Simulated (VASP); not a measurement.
# TlS (R-3m) in VASP: single point with r2SCAN

Aim: the single point of TlS with r2SCAN.

All numbers are computed with VASP 6.6.1; they aren't measurements. Logs are shortened: lines on timing, memory, paths and dates and some standing lists are left out, and cuts for length are marked.

## 1. The cell of the first run

Symmetry: R-3m, No. 166, trigonal system. Conventional cell: a = 3.999 Å, b = 3.999 Å, c = 21.897 Å, α = 90.00°, β = 90.00°, γ = 120.00°. Tl (site symmetry -3m) has 6 S at 2.75 Å within 3.6 Å. Within 4.4 Å of Tl (site symmetry -3m) lie 6 S at 3.16 Å and 12 Tl at 4.00 to 4.32 Å. S (site symmetry 3m) has 6 Tl at 2.75 to 3.16 Å within 3.6 Å.

## 2. Single point, r2SCAN

POSCAR

```
TlS
1.0
    1.9993198647      1.1543078621      7.2989077080
   -1.9993198647      1.1543078621      7.2989077080
    0.0000000000     -2.3086157242      7.2989077080
Tl S
2 2
Direct
    0.0000000000      0.0000000000      0.0000000000
    0.5000000000      0.5000000000      0.5000000000
    0.7350790042      0.7350790042      0.7350790042
    0.2649209958      0.2649209958      0.2649209958
```

INCAR.step1

```
SYSTEM = TlS
PREC     = Accurate       ! precision mode
ENCUT    = 520            ! plane-wave cutoff, eV
ISMEAR   = -1             ! smearing method
SIGMA    = 0.02           ! smearing width, eV
LREAL    = .False.        ! projectors in reciprocal space
LASPH    = .True.         ! aspherical terms in the spheres
NELM     = 80             ! most SCF steps
NBANDS   = 27             ! bands
GGA      = PE             ! functional
ALGO     = Normal         ! electronic algorithm
EDIFF    = 1E-4           ! SCF threshold, eV
LWAVE    = .True.         ! write WAVECAR
LCHARG   = .False.        ! write CHGCAR
```

INCAR.step2

```
SYSTEM = TlS
PREC     = Accurate       ! precision mode
ENCUT    = 520            ! plane-wave cutoff, eV
EDIFF    = 1E-6           ! SCF threshold, eV
ISMEAR   = -1             ! smearing method
SIGMA    = 0.02           ! smearing width, eV
LREAL    = .False.        ! projectors in reciprocal space
LASPH    = .True.         ! aspherical terms in the spheres
NELM     = 80             ! most SCF steps
ALGO     = Normal         ! electronic algorithm
ISIF     = 2              ! what is computed and relaxed
LWAVE    = .False.        ! write WAVECAR
LCHARG   = .False.        ! write CHGCAR
METAGGA  = R2SCAN         ! meta-GGA
LMIXTAU  = .True.       
NBANDS   = 27             ! bands
ISTART   = 1
```

KPOINTS

```
Automatic mesh
0
Gamma
  8 8 8
  0 0 0
```

Potentials or basis: VASP PAW PBE potentials, release 64 (Tl_d, S).

Command:

```sh
> cat potpaw_PBE.64/Tl_d/POTCAR potpaw_PBE.64/S/POTCAR > POTCAR
> cp INCAR.step1 INCAR
> mpirun -np 1 vasp_std > vasp.out
> cp INCAR.step2 INCAR
> mpirun -np 1 vasp_std > vasp.out
```

OUTCAR:

```text
SYSTEM = TlS
   PREC = Accurate
   ENCUT = 520
   EDIFF = 1E-6
   ISMEAR = -1
   LREAL = .False.
   LASPH = .True.
   NELM = 80
   ISIF = 2
   METAGGA = R2SCAN
   ISTART = 1

 ion  position               nearest neighbor table
   1  0.000  0.000  0.000-   3 2.75   3 2.75   4 2.75   4 2.75   3 2.75   4 2.75
   2  0.500  0.500  0.500-   4 3.16   4 3.16   3 3.16   3 3.16   4 3.16   3 3.16
   3  0.735  0.735  0.735-   1 2.75   1 2.75   1 2.75   2 3.16   2 3.16   2 3.16
   4  0.265  0.265  0.265-   1 2.75   1 2.75   1 2.75   2 3.16   2 3.16   2 3.16

  LATTYP: Found a trigonal (rhomboedric) cell.
 ALAT       =     7.6553092878
 COS(alpha) =     0.8635828178

  Lattice vectors:

 A1 = (   1.9993198647,   1.1543078621,   7.2989077080)
 A2 = (  -1.9993198647,   1.1543078621,   7.2989077080)
 A3 = (   0.0000000000,  -2.3086157242,   7.2989077080)

Analysis of symmetry for initial positions (statically):
=====================================================================
 Subroutine PRICEL returns:
 Original cell was already a primitive cell.

 Routine SETGRP: Setting up the symmetry group for a
 trigonal (rhombohedral) supercell.

 Subroutine GETGRP returns: Found 12 space group operations
 (whereof 12 operations were pure point group operations)
 out of a pool of 12 trial point group operations.

The static configuration has the point symmetry D_3d.

Analysis of symmetry for dynamics (positions and initial velocities):
=====================================================================
 Subroutine PRICEL returns:
 Original cell was already a primitive cell.

 Routine SETGRP: Setting up the symmetry group for a
 trigonal (rhombohedral) supercell.

 Subroutine GETGRP returns: Found 12 space group operations
 (whereof 12 operations were pure point group operations)
 out of a pool of 12 trial point group operations.

The dynamic configuration has the point symmetry D_3d.

 Subroutine INISYM returns: Found 12 space group operations
 (whereof 12 operations are pure point group operations),
 and found     1 'primitive' translations

----------------------------------------------------------------------------------------

                                     Primitive cell

  volume of cell :     101.0679

  direct lattice vectors                    reciprocal lattice vectors
     1.999319865  1.154307862  7.298907708     0.250085046  0.144386669  0.045668934
    -1.999319865  1.154307862  7.298907708    -0.250085046  0.144386669  0.045668934
     0.000000000 -2.308615724  7.298907708     0.000000000 -0.288773337  0.045668934

  length of vectors
     7.655309288  7.655309288  7.655309288     0.292362261  0.292362261  0.292362261

  position of ions in fractional coordinates (direct lattice)
     0.000000000  0.000000000  0.000000000
     0.500000000  0.500000000  0.500000000
     0.735079004  0.735079004  0.735079004
     0.264920996  0.264920996  0.264920996

  ion indices of the primitive-cell ions
   primitive index   ion index
                 1           1
                 2           2
                 3           3
                 4           4

----------------------------------------------------------------------------------------

 KPOINTS: Automatic mesh

Automatic generation of k-mesh.
 Grid dimensions read from file:
 generate k-points for:    8    8    8

 Generating k-lattice:

  Cartesian coordinates                     Fractional coordinates (reciprocal lattice)
     0.031260631  0.018048334  0.005708617     0.125000000  0.000000000 -0.000000000
    -0.031260631  0.018048334  0.005708617     0.000000000  0.125000000 -0.000000000
     0.000000000 -0.036096667  0.005708617    -0.000000000 -0.000000000  0.125000000

  Length of vectors
     0.036545283  0.036545283  0.036545283

  Shift w.r.t. Gamma in fractional coordinates (k-lattice)
     0.000000000  0.000000000  0.000000000

 Subroutine IBZKPT returns following result:
 ===========================================

 Found     65 irreducible k-points:

 Following reciprocal coordinates:
            Coordinates               Weight
  0.000000  0.000000  0.000000      1.000000
  0.125000  0.000000  0.000000      6.000000
  0.250000  0.000000  0.000000      6.000000
  0.375000  0.000000 -0.000000      6.000000
  0.500000  0.000000  0.000000      3.000000
  0.125000  0.125000  0.000000      6.000000
[... 16 lines left out ...]
  0.250000  0.125000  0.125000      6.000000
  0.375000  0.125000  0.125000      6.000000
 [... further k-points ...]
   k-points           NKPTS =     65   k-points in BZ     NKDIM =     65   number of bands    NBANDS=     27
   number of dos      NEDOS =    301   number of ions     NIONS =      4
   total plane-waves  NPLWV = 216000
   dimension x,y,z NGX =    60 NGY =   60 NGZ =   60
   dimension x,y,z NGXF=   120 NGYF=  120 NGZF=  120
   ions per type =               2   2
   NGX,Y,Z   is equivalent  to a cutoff of  13.03, 13.03, 13.03 a.u.
   NGXF,Y,Z  is equivalent  to a cutoff of  26.06, 26.06, 26.06 a.u.
 SYSTEM =  TlS
   PREC   = accura    normal or accurate (medium, high low for compatibility)
   ISTART =      1    job   : 0-new  1-cont  2-samecut
   ICHARG =      0    charge: 1-file 2-atom 10-const
   ISPIN  =      1    spin polarized calculation?
   LNONCOLLINEAR =      F non collinear calculations
   LSORBIT =      F    spin-orbit coupling
   LASPH  =      T    aspherical Exc in radial PAW
   ENCUT  =  520.0 eV  38.22 Ry    6.18 a.u.  14.23 14.23 14.23*2*pi/ulx,y,z
   NELM   =     80;   NELMIN=  2; NELMDL=  0     # of ELM steps
   EDIFF  = 0.1E-05   stopping-criterion for ELM
   LREAL  =      F    real-space projection
   EDIFFG = 0.1E-04   stopping-criterion for IOM
   NSW    =      0    number of steps for IOM
   IBRION =     -1    ionic relax: 0-MD 1-quasi-New 2-CG
   NFREE  =      0    steps in history (QN), initial steepest desc. (CG)
   ISIF   =      2    stress and relaxation
   ISYM   =      2    0-nonsym 1-usesym 2-fastsym
   POTIM  = 0.5000    time-step for ionic-motion
   TEBEG  =    0.0;   TEEND  =   0.0 temperature during run
   PSTRESS=    0.0 pullay stress
   NELECT =      38.0000    total number of electrons
   NUPDOWN=      -1.0000    fix difference up-down
   EMIN   =  10.00;   EMAX   =-10.00  energy-range for DOS
   EFERMI =   0.00;   METHOD = LEGACY
   ISMEAR =    -1;   SIGMA  =   0.02  broadening in eV -4-tet -1-fermi 0-gaus
   EFERMI_NEDOS =   21; number of points for ismear=-14 and -15
   IALGO  =     38    algorithm
   IMIX   =      4    mixing-type and parameters
     AMIX     =   0.40;   BMIX     =  1.00
     AMIX_MAG =   1.60;   BMIX_MAG =  1.00
  volume/ion in A,a.u.               =      25.27       170.51
  Fermi-wavevector in a.u.,A,eV,Ry     =   1.181585  2.232872 18.995684  1.396143
  Thomas-Fermi vector in A             =   2.317856
   LORBIT       =      0    0 simple, 1 ext, 2 COOP (PROOUT), +10 PAW based schemes
   METAGGA = R2SCAN    functional components
   LHFCALC =     F    Hartree Fock is set to
   AEXX    =    0.0000 exact exchange contribution
   IVDW    =     0    specifies the selected vdW correction
   LEPSILON=     F    determine dielectric tensor
   LRPA    =     F    only Hartree local field effects (RPA)
 non-spin polarized calculation
  energy-cutoff  :      520.00
  volume of cell :      101.07
 maximum number of plane-waves:      2763
 NGX is ok and might be reduce to    60
   NGX = 29   NGY = 29   NGZ = 29

 number of electron      37.9999998 magnetization

 Free energy of the ion-electron system (eV)
  ---------------------------------------------------
  ext. energy  EPLUGINS =         0.00000000
  ---------------------------------------------------
  free energy    TOTEN  =      -123.59191825 eV

  energy without entropy =     -123.59141678  energy(sigma->0) =     -123.59166752

 E-fermi :   4.8565     XC(G=0): -10.2402

 val. band max:        4.8304724427   @ k =   0.5000   0.5000   0.3750
 cond. band min:       4.8841477792   @ k =   0.5000   0.5000   0.5000
 fundamental gap:      0.0536753365
 Fermi energy:         4.8564783369

 k-point     1 :       0.0000    0.0000    0.0000
  band No.  band energies     occupation
      1      -9.0415      2.00000
      2      -7.8746      2.00000
      3      -6.9066      2.00000
      4      -6.9066      2.00000
      5      -6.7779      2.00000
      6      -6.6777      2.00000
[... 19 lines left out ...]
     26      12.9611      0.00000
     27      13.1267      0.00000

 k-point     2 :       0.1250    0.0000    0.0000
  band No.  band energies     occupation
      1      -8.9189      2.00000
      2      -8.0422      2.00000
      3      -6.8875      2.00000
      4      -6.7683      2.00000
      5      -6.7484      2.00000
      6      -6.6747      2.00000
[... 19 lines left out ...]
     26      12.2328      0.00000
     27      12.7562      0.00000

 k-point     3 :       0.2500    0.0000    0.0000
  band No.  band energies     occupation
      1      -8.6312      2.00000
      2      -8.2552      2.00000
      3      -6.8537      2.00000
      4      -6.7584      2.00000
      5      -6.6981      2.00000
      6      -6.6531      2.00000
[... 19 lines left out ...]
     26      11.6158      0.00000
     27      12.1927      0.00000

 k-point     4 :       0.3750    0.0000   -0.0000
  band No.  band energies     occupation
      1      -8.5586      2.00000
      2      -8.1350      2.00000
      3      -6.8399      2.00000
      4      -6.7817      2.00000
      5      -6.6550      2.00000
      6      -6.6084      2.00000
[... 19 lines left out ...]
     26      11.7578      0.00000
     27      12.0865      0.00000
[... 516 lines left out ...]
      4      -6.9062      2.00000
      5      -6.7754      2.00000
      6      -6.6774      2.00000
[... 19 lines left out ...]
     26      12.6885      0.00000
     27      13.4178      0.00000

 k-point    23 :       0.2500    0.1250    0.1250
  band No.  band energies     occupation
      1      -8.9004      2.00000
      2      -8.0648      2.00000
      3      -6.8876      2.00000
      4      -6.7746      2.00000
      5      -6.7459      2.00000
      6      -6.6737      2.00000
[... 19 lines left out ...]
     26      12.2820      0.00000
     27      12.6475      0.00000

 k-point    24 :       0.3750    0.1250    0.1250
  band No.  band energies     occupation
      1      -8.6311      2.00000
      2      -8.2466      2.00000
      3      -6.8544      2.00000
      4      -6.7620      2.00000
      5      -6.6970      2.00000
      6      -6.6520      2.00000
[... 19 lines left out ...]
     26      11.9745      0.00000
     27      12.0723      0.00000

 [... further k-points ...]

------------------------ aborting loop because EDIFF is reached ----------------------------------------

  FORCE on cell =-STRESS in cart. coord.  units (eV):
  Direction    XX          YY          ZZ          XY          YZ          ZX
  --------------------------------------------------------------------------------------
  -------------------------------------------------------------------------------------
  Total        0.0121766      0.0121766      0.0155113      0.0000000     -0.0000000      0.0000000
  in kB        0.1930295      0.1930295      0.2458927      0.0000000     -0.0000000      0.0000000
  external PRESSURE =       0.2106505 kB  Pullay stress =       0.0000000 kB

 VOLUME and BASIS-vectors are now :
 -----------------------------------------------------------------------------
  energy-cutoff  :      520.00
  volume of cell :      101.07
      direct lattice vectors                 reciprocal lattice vectors
     1.999319865  1.154307862  7.298907708     0.250085046  0.144386669  0.045668934
    -1.999319865  1.154307862  7.298907708    -0.250085046  0.144386669  0.045668934
     0.000000000 -2.308615724  7.298907708     0.000000000 -0.288773337  0.045668934

 POSITION                                       TOTAL-FORCE (eV/Angst)
 -----------------------------------------------------------------------------------
      0.00000      0.00000      0.00000         0.000000      0.000000      0.000000
      0.00000      0.00000     10.94836         0.000000      0.000000      0.000000
      0.00000      0.00000     16.09582         0.000000     -0.000000      0.011720
      0.00000      0.00000      5.80090         0.000000      0.000000     -0.011720
 -----------------------------------------------------------------------------------
    total drift:                               -0.000000     -0.000000      0.000000

  FREE ENERGIE OF THE ION-ELECTRON SYSTEM (eV)
  ---------------------------------------------------
  free  energy   TOTEN  =      -123.5919182547 eV

  energy  without entropy=     -123.5914167822  energy(sigma->0) =     -123.59166752
```

Run time: 65 min. Hardware: 1 thread of Oxide Virtual Turin-like, shared host; peak memory 0.59 GiB.

Results:

```yaml
Free_energy: -123.5919 eV
Pressure: 0.0 GPa
Largest_force: 0.012 eV/Å
Band_gap_on_the_k_mesh: zero (bands 19 and 20 overlap by 0.10 eV)
```

Forces in eV/Å, atoms in the order of the input:
```
Tl   0.000  0.000  0.000
Tl   0.000  0.000  0.000
S    0.000  0.000  0.012
S    0.000  0.000 -0.012
```

Caveat: the PAW data sets were made with another functional, which shifts forces and pressure a little; spin-orbit coupling is left out, which moves the levels of the heavy elements.

The gap in the log of VASP goes by the Fermi energy; the results here count the filled bands.